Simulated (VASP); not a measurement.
ZrSiRu, 9 atoms in the cell. It takes space group P-62m (No. 189, hexagonal). Conventional cell: a = 6.687 Å, b = 6.687 Å, c = 3.691 Å, α = 90.00°, β = 90.00°, γ = 120.00°. Zr (site symmetry m2m) is surrounded by 5 Si at 2.73 to 2.78 Å and 6 Ru at 2.93 to 3.04 Å. Si (site symmetry -62m) is surrounded by 6 Ru at 2.46 Å and 3 Zr at 2.78 Å. Si (site symmetry -6) has 3 Ru at 2.58 Å and 6 Zr at 2.73 Å as nearest neighbours. Ru (site symmetry m2m) has 4 Si at 2.46 to 2.58 Å and 2 Ru at 2.83 Å as nearest neighbours. The cell comes from a database or a generator and needn't be the stable form of this composition.

```yaml
Program: VASP 6.6.1
Task: single point
Functional: PBE
Potentials_or_basis: VASP PAW PBE potentials, release 64 (Zr_sv, Si, Ru_pv)
Cutoff: 520 eV
k_mesh: 3 × 3 × 6
Occupations: gaussian, width 0.1 eV
Spin: no spin polarisation
Dipole_correction: no
Further_INCAR_settings: ALGO = Fast; EDIFF = 1e-06; NBANDS = 55
```

Potentials or basis: VASP PAW PBE potentials, release 64 (Zr_sv, Si, Ru_pv).

The run is started by

```bash
$ cat potpaw_PBE.64/Zr_sv/POTCAR potpaw_PBE.64/Si/POTCAR potpaw_PBE.64/Ru_pv/POTCAR > POTCAR
$ mpirun -np 1 vasp_std > vasp.out
```

Hardware: 1 thread of Intel(R) Xeon(R) Platinum 8488C (Sapphire Rapids), on a shared host.

Estimate the wall time of this run.

It took 3.8 min on 1 thread of Intel(R) Xeon(R) Platinum 8488C (Sapphire Rapids), on a shared host, peak memory 0.29 GiB. Counts: scf iterations 22, k points 12.
